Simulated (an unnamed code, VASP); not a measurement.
# Cross-check of H4C between VASP and the unnamed code

One calculation is typed for both programs; each brings its own data sets. How far apart do they land? The cell is taken from a series of runs on this material, whose earlier steps may have relaxed, scaled, displaced or heated it; both programs get it as it stands.

Calculated with the unnamed code; plane waves, with VASP 6.6.1 beside it; LDA.

## (1) Set-up

Symmetry: I-43m, No. 217, cubic system. The conventional cell has a = 4.958 Å, b = 4.958 Å, c = 4.958 Å, α = 90.00°, β = 90.00°, γ = 90.00°. H has 1 C at 1.09 Å nearest. Nearest to C lie 4 H at 1.09 Å. Farther neighbours are not listed.

## (2) the unnamed code: single point, LDA

The unnamed code runs on its default PAW (the set named soft_2) files.

A single point takes one fixed geometry, so differences don't come from the geometry; what else differs is listed under the comparison.

Input file input.yaml:

```yaml
crystal:
  lattice:
    - [-2.4789246809, 2.4789246809, 2.4789246809]
    - [2.4789246809, -2.4789246809, 2.4789246809]
    - [2.4789246809, 2.4789246809, -2.4789246809]
  atoms:
    - { symbol: H, position: [0.0, 0.0, 0.74631287] }
    - { symbol: H, position: [0.74631287, 0.0, 0.0] }
    - { symbol: H, position: [0.0, 0.74631287, 0.0] }
    - { symbol: H, position: [0.25368713, 0.25368713, 0.25368713] }
    - { symbol: C, position: [0.0, 0.0, 0.0] }
kpoints:
  mp_grid: { grid: [6, 6, 6] }
hamiltonian:
  xc: lda
scf:
  occupations: { method: gaussian, width: 0.1 }
output:
  forces: true
  stress: true
  eigenvalues: true
```

Started as:

```console
dft run input.yaml --threads 4 --pin off --max-ram 7168MiB --backend cpu --events-out ev --progress --plain --runs-dir out
```

Numbers of over 12 decimals in the logs are rounded to 6 here.

The program printed:

```text
Engine: dft, aarch64-unknown-linux-gnu
Pseudopotentials: kind: paw
Pseudopotential: H, paw, valence charge 1, recommended cutoff 420 eV (normal), H.paw
Pseudopotential: C, paw, valence charge 4, recommended cutoff 420 eV (normal), C.paw
Functional definition: SPW92
  exchange = slater_x
  correlation = pw_c
Crystal: 5 atoms, lattice volume = 60.933 Å³
Basis set: ecut = 420 eV, 1205 PW (Γ)
Bands: 9, of which v1, the nominal top of the filled ones, is band 4 counted from 1 (3 counted from 0)
Symmetry: 24 space group operations
Space group: I-43m (ITA 217), of the structure as read, at distance tolerance 3.9e-5 Å
k-points: 16 of 216 (time reversal used)
Non-local potential: H, projectors of the file, l = 0: 2, l = 1: 1
Non-local potential: C, projectors of the file, l = 0: 2, l = 1: 2, l = 2: 1
PAW form: soft (Blöchl's): semilocal exchange-correlation on the pseudo side does not see the compensation charge
PAW frozen core: C, regenerated for the run's functional, and the local potential with it (the file was generated under x = pbe(κ = 0.804, μ = 0.219515), c = pbe(β = 0.066725))
PAW one-centre angular grid: H, 110 points (default); XC on 64 Gauss nodes
PAW one-centre angular grid: C, 110 points (default); XC on 64 Gauss nodes
Initial density: superposition of atomic densities (neutral atoms: chi_scale 0, normalization atom), corrected by the library's trained network
Initial wavefunctions: pseudopotential atomic-orbital guess
Functional: x = slater, c = lda
SCF iter   1: F=—  HF=-306.301805 eV  |F-HF|=—  |Δ(HF+E_count)|=         —  Δρ=7.95e-3  dr2=1.94e-2  ethr=1.77e-3  ⟨swp⟩=5.1  Hψ=925  notcnv=0
preconditioner: auto → none  [insulator: Δε(μ)=7.228 eV  Ē_g=14.176 eV  σ=0.100 eV  W_gap=1.00  n_scr=12 (ndim 8)  ℏωp=13.5 eV  f_vac=0.236  D(μ)=0.00/eV (n_scr^D=0)  ε∞_Penn≈1.9]
SCF iter   2: F=—  HF=-306.295932 eV  |F-HF|=—  |Δ(HF+E_count)|=   5.87e-3  Δρ=2.64e-3  dr2=2.62e-3  ethr=2.43e-4  ⟨swp⟩=2.0  Hψ=332  notcnv=0
SCF iter   3: F=—  HF=-306.295103 eV  |F-HF|=—  |Δ(HF+E_count)|=   8.30e-4  Δρ=8.64e-4  dr2=4.09e-4  ethr=3.28e-5  ⟨swp⟩=2.1  Hψ=191  notcnv=0
automatic band count: iteration 3 solves 8 bands in place of 9: the levels show a gap, and the empty bands left out lie too high to hold charge; the band table lists the bands solved (type scf.n_extra_bands for more)
SCF iter   4: F=—  HF=-306.294972 eV  |F-HF|=—  |Δ(HF+E_count)|=   1.30e-4  Δρ=8.96e-5  dr2=1.62e-6  ethr=5.11e-6  ⟨swp⟩=2.0  Hψ=182  notcnv=0
SCF iter   5: F=—  HF=-306.294974 eV  |F-HF|=—  |Δ(HF+E_count)|=   1.54e-6  Δρ=2.65e-5  dr2=3.38e-7  ethr=2.03e-8  ⟨swp⟩=2.2  Hψ=192  notcnv=0
SCF iter   6: F=-306.294974 eV  HF=-306.294974 eV  |F-HF|=4.95e-10  |Δ(HF+E_count)|=   9.88e-8  Δρ=2.22e-6  dr2=1.25e-9  ethr=1.25e-9  ⟨swp⟩=5.9  Hψ=681  notcnv=0
SCF 1 converged in 6 iterations: F = -306.294974 eV  dr2 = 1.25e-9
  greatest PAW one-centre occupation: 0.655 electrons in one spin orbital (limit 2), on the C atom at site 4 (counted from 0), in its partial waves of l = 0
SCF converged after 6 iterations
Free energy (F): -306.294974 eV
Harris-Foulkes:  -306.294974 eV  (|F-HF|=4.95e-10)
Internal energy: -306.294974 eV  (E = F + TS)
E sigma→0 (E₀):  -306.294974 eV
Fermi energy:    -2.918327 eV
--- Per-component energies (eV) ---
  E_band       = -70.370184
  E_kinetic    = 145.585824
  E_local      = -366.964671  (includes V_loc(G=0)·N_el)
  E_nonlocal   = 35.073392
  E_hartree    = 115.367554
  E_xc         = -82.044245
  E_vxc        = -104.170354  (∫ρ·V_xc dr)
  E_paw        = -94.211569  (= ΣΔE_a)
  E_vpaw       = -10.624130  (= ΣTr[D̂ρ^β])
  E_aug_tail   = -0.005078  (compensation charges beyond the density's cutoff)
  E_ewald      = -59.159013
  E_core_change = 0.062833  (= ΣΔE_core)
  E_smearing   = -0.000000  (= −TS)
  E_closure    = -0.000000  (closes the sum)
  Σ components = -306.294974   (vs F -306.294974, Δ=0.00e0)
--- Forces (eV/Å), atoms counted from 1 ---
  atom   1  H     -0.19343579    -0.19343579     0.19343579
  atom   2  H      0.19343579    -0.19343579    -0.19343579
  atom   3  H     -0.19343579     0.19343579    -0.19343579
  atom   4  H      0.19343579     0.19343579     0.19343579
  atom   5  C      0.00000000     0.00000000     0.00000000
  max |Σ_I F_I| component: 9.25e-17 eV/Å
--- Stress (GPa, compression-positive) ---
        0.633891      -0.000000       0.000000
       -0.000000       0.633891       0.000000
        0.000000      -0.000000       0.633891
  P = ⅓ Tr σ = 0.6339 GPa (6.339 kbar)
--- Band table (eV; the first three rows and the last of 16) ---
  k-point 0: bands = ["-14.6429", "-6.5634", "-6.5634", "-6.5634", "0.7249", "5.6751", "5.6751", "5.6751"]
  k-point 1: bands = ["-14.5872", "-6.7844", "-6.6333", "-6.5668", "1.1770", "5.2487", "5.3400", "6.1939"]
  k-point 2: bands = ["-14.4711", "-7.1956", "-6.7676", "-6.5748", "2.1592", "4.5145", "4.6385", "7.5851"]
  k-point 15: bands = ["-14.2528", "-7.1468", "-7.1468", "-7.1468", "3.8411", "3.8411", "6.8152", "6.8152"]
```

Run time: 0.3 s. Hardware: 4 threads of Arm Neoverse V2, shared host.

The run ends at a pressure of 0.63 GPa, with forces up to 0.34 eV/Å.

## (3) VASP: single point, LDA

The same cell, functional (in two slightly different forms), mesh and smearing now go to VASP, with its own data sets.

Lines of VASP's logs that name or quote its potential files are left out.

Input file INCAR:

```
SYSTEM = H4C
PREC = Accurate
ENCUT = 600
EDIFF = 1E-06
NELM = 120
ISMEAR = 0
SIGMA = 0.1
LREAL = .FALSE.
ALGO = Normal
GGA = PW92
NBANDS = 10
LORBIT = 11
LWAVE = .FALSE.
LCHARG = .FALSE.
ISIF = 2
LASPH = .TRUE.
GGA_COMPAT = .FALSE.
EFERMI = MIDGAP
KPAR = 2
```

Input file POSCAR:

```
H4C
1.0
   -2.4789246809      2.4789246809      2.4789246809
    2.4789246809     -2.4789246809      2.4789246809
    2.4789246809      2.4789246809     -2.4789246809
H C
4 1
Direct
    0.0000000000      0.0000000000      0.7463128700
    0.7463128700      0.0000000000      0.0000000000
    0.0000000000      0.7463128700      0.0000000000
    0.2536871300      0.2536871300      0.2536871300
    0.0000000000      0.0000000000      0.0000000000
```

Input file KPOINTS:

```
Automatic mesh
0
Gamma
6 6 6
0 0 0
```

PAW data sets: H and C (LDA family, release 64).

Started as:

```console
mpirun -np 2 vasp_std
```

The program printed:

```text
[banner, memory and clock lines left out]
running    2 mpi-ranks, on    1 nodes
 distrk:  each k-point on    1 cores,    2 groups
 distr:  one band on    1 cores,    1 groups

 POSCAR found type information on POSCAR H C
 POSCAR found :  2 types and       5 ions
|                                                                             |
|               ----> ADVICE to this user running VASP <----                  |
|                                                                             |
|     You enforced a specific xc type in the INCAR file but a different       |
|     [... a line on the potential file left out ...]
|     I HOPE YOU KNOW WHAT YOU ARE DOING!                                     |
|                                                                             |

 LDA part: xc-table for (Slater(with rela. corr.)+PW92), standard interpolation
 POSCAR, INCAR and KPOINTS ok, starting setup
 FFT: planning ... GRIDC
 FFT: planning ... GRID_SOFT
 FFT: planning ... GRID
 WAVECAR not read
 entering main loop
       N       E                     dE             d eps       ncg     rms          rms(c)
DAV:   1     0.107397192503E+02    0.10740E+02   -0.33388E+03   320   0.699E+02
DAV:   2    -0.256652389037E+02   -0.36405E+02   -0.34630E+02   374   0.109E+02
DAV:   3    -0.288084103297E+02   -0.31432E+01   -0.31386E+01   416   0.356E+01
DAV:   4    -0.288522526043E+02   -0.43842E-01   -0.43833E-01   392   0.496E+00
DAV:   5    -0.288527597022E+02   -0.50710E-03   -0.50709E-03   456   0.481E-01    0.929E+00
DAV:   6    -0.253902984074E+02    0.34625E+01   -0.10588E+01   346   0.155E+01    0.424E+00
DAV:   7    -0.250016203489E+02    0.38868E+00   -0.92060E-01   436   0.521E+00    0.229E+00
DAV:   8    -0.249147146713E+02    0.86906E-01   -0.14086E-01   364   0.235E+00    0.285E-01
DAV:   9    -0.249152214567E+02   -0.50679E-03   -0.25958E-03   358   0.294E-01    0.176E-01
DAV:  10    -0.249164578945E+02   -0.12364E-02   -0.80353E-04   344   0.159E-01    0.263E-02
DAV:  11    -0.249164924594E+02   -0.34565E-04   -0.72412E-05   378   0.462E-02    0.116E-02
DAV:  12    -0.249164933835E+02   -0.92408E-06   -0.10112E-05   372   0.167E-02    0.263E-03
DAV:  13    -0.249164931459E+02    0.23762E-06   -0.15636E-06   292   0.637E-03
   1 F= -.24916493E+02 E0= -.24916493E+02  d E =0.000000E+00
```

Parts of OUTCAR (step 3):

```text
ion  position               nearest neighbor table
   1  0.000  0.000  0.746-   5 1.09
   2  0.746  0.000  0.000-   5 1.09
   3  0.000  0.746  0.000-   5 1.09
   4  0.254  0.254  0.254-   5 1.09
   5  0.000  0.000  0.000-   1 1.09   2 1.09   3 1.09   4 1.09

  LATTYP: Found a body centered cubic cell.
 ALAT       =     4.9578493618

 Subroutine GETGRP returns: Found 24 space group operations
 (whereof 24 operations were pure point group operations)

The static configuration has the point symmetry T_d .

 Found     16 irreducible k-points:

   k-points           NKPTS =     16   k-points in BZ     NKDIM =     16   number of bands    NBANDS=     10

   dimension x,y,z NGX =    36 NGY =   36 NGZ =   36
   dimension x,y,z NGXF=    72 NGYF=   72 NGZF=   72

   ENCUT  =  600.0 eV  44.10 Ry    6.64 a.u.   8.58  8.58  8.58*2*pi/ulx,y,z

   NELECT =       8.0000    total number of electrons

 k-points in reciprocal lattice and weights: Automatic mesh
   0.00000000  0.00000000  0.00000000       0.005
   0.16666667  0.00000000  0.00000000       0.056
   0.33333333  0.00000000  0.00000000       0.056
   0.50000000  0.00000000  0.00000000       0.028
   0.16666667  0.16666667  0.00000000       0.111
   0.33333333  0.16666667  0.00000000       0.222
   0.33333333  0.33333333  0.00000000       0.037
   0.16666667  0.16666667  0.16666667       0.037
   0.33333333  0.16666667  0.16666667       0.056
[...]
0.50000000  0.50000000  0.33333333       0.056
   0.50000000  0.50000000  0.50000000       0.005

 average (electrostatic) potential at core
       1 -39.1739       2 -39.1739       3 -39.1739       4 -39.1739       5 -60.1841

 E-fermi :  -3.3844

 k-point     1 :       0.0000    0.0000    0.0000
  band No.  band energies     occupation
      1     -15.1070      2.00000
      2      -7.0293      2.00000
      3      -7.0293      2.00000
      4      -7.0293      2.00000
      5       0.2605      0.00000
      6       5.2043      0.00000
      7       5.2043      0.00000
      8       5.2043      0.00000
      9       9.0905      0.00000
    ...

 k-point     2 :       0.1667    0.0000    0.0000
  band No.  band energies     occupation
      1     -15.0513      2.00000
      2      -7.2505      2.00000
      3      -7.0992      2.00000
      4      -7.0328      2.00000
      5       0.7124      0.00000
      6       4.7779      0.00000
      7       4.8697      0.00000
      8       5.7230      0.00000
      9       7.8125      0.00000
    ...

 k-point     3 :       0.3333    0.0000    0.0000
  band No.  band energies     occupation
      1     -14.9350      2.00000
      2      -7.6615      2.00000
      3      -7.2334      2.00000
      4      -7.0406      2.00000
      5       1.6938      0.00000
      6       4.0458      0.00000
      7       4.1681      0.00000
      8       7.1153      0.00000
      9       8.0253      0.00000
    ...

  Total        0.2265542      0.2265542      0.2265542      0.0000000      0.0000000     -0.0000000
  in kB        5.9570707      5.9570707      5.9570707      0.0000000      0.0000000     -0.0000000
  external PRESSURE =       5.9570707 kB  Pullay stress =       0.0000000 kB

  energy-cutoff  :      600.00
  volume of cell :       60.93
      direct lattice vectors                 reciprocal lattice vectors
    -2.478924681  2.478924681  2.478924681     0.000000000  0.201700360  0.201700360
     2.478924681 -2.478924681  2.478924681     0.201700360  0.000000000  0.201700360
     2.478924681  2.478924681 -2.478924681     0.201700360  0.201700360  0.000000000

 POSITION                                       TOTAL-FORCE (eV/Angst)
 -----------------------------------------------------------------------------------
      1.85005      1.85005     -1.85005        -0.207275     -0.207275      0.207275
     -1.85005      1.85005      1.85005         0.207275     -0.207275     -0.207275
      1.85005     -1.85005      1.85005        -0.207275      0.207275     -0.207275
      0.62887      0.62887      0.62887         0.207275      0.207275      0.207275
      0.00000      0.00000      0.00000        -0.000000      0.000000     -0.000000
 -----------------------------------------------------------------------------------
    total drift:                               -0.000001     -0.000001     -0.000001

  FREE ENERGIE OF THE ION-ELECTRON SYSTEM (eV)
  ---------------------------------------------------
  free  energy   TOTEN  =       -24.9164931459 eV

  energy  without entropy=      -24.9164931459  energy(sigma->0) =      -24.91649315

 total charge
# of ion       s       p       d       tot
------------------------------------------
    1        0.628   0.047   0.000   0.675
    2        0.628   0.047   0.000   0.675
    3        0.628   0.047   0.000   0.675
    4        0.628   0.047   0.000   0.675
    5        0.836   1.840   0.000   2.676
--------------------------------------------------
tot          3.346   2.028   0.000   5.375

[... 3 further parts left out ...]
```

The run ends at a pressure of 0.60 GPa, with forces up to 0.36 eV/Å.

## (4) Comparison

Known differences besides the potentials themselves: the cutoff is 420 eV in the unnamed code and 600 eV in VASP; VASP's log shows a relativistic correction to its local exchange, the unnamed code's none. Total energies have different zeros and are not compared.

Compared:

| quantity | unnamed code | VASP | difference |
| --- | --- | --- | --- |
| pressure (GPa) | 0.63 | 0.60 | +0.04 |
| gap on the k mesh (eV) | 7.288 | 7.290 | -0.001 |

Forces (eV/Å; atoms numbered as in POSCAR):

| atom | unnamed code x, y, z | VASP x, y, z |
| --- | --- | --- |
| H1 | -0.193, -0.193, 0.193 | -0.207, -0.207, 0.207 |
| H2 | 0.193, -0.193, -0.193 | 0.207, -0.207, -0.207 |
| H3 | -0.193, 0.193, -0.193 | -0.207, 0.207, -0.207 |
| H4 | 0.193, 0.193, 0.193 | 0.207, 0.207, 0.207 |
| C5 | 0.000, 0.000, 0.000 | 0.000, 0.000, 0.000 |

The forces differ by 12 meV/Å r.m.s., which is 6.7 % of the r.m.s. force of 0.185 eV/Å (both taken over all components). A gap on the mesh is an upper bound, since the band edges may lie between its points.

## (5) Results

```
r.m.s. force difference (single point, LDA) : 12 meV/Å
```

In words: The r.m.s. force difference is 12 meV/Å (single point, LDA), at about the 12 meV/Å picked in this series as the mark of a large difference. What causes the difference of the single point, LDA pair stays open here. 2 further pairs of this series are not shown here. Such differences can come from data sets, numerical settings and the points named under the comparisons, not from the functional's error against experiment.

[Lines on the potential files, build, host, timing and source positions are cut from VASP's logs without a mark.]

[Logs are printed without paths, hosts, clocks, repeated set-up lines and the standing remarks that a program may print on its own settings, such as how far it seeks lower states.]

[Hosts, paths, dates, database ids (printed as entryN), source tags and the programs' standing remarks are cut or masked in the printed files.]

[VASP runs that did not converge can be left out without a line of their own.]
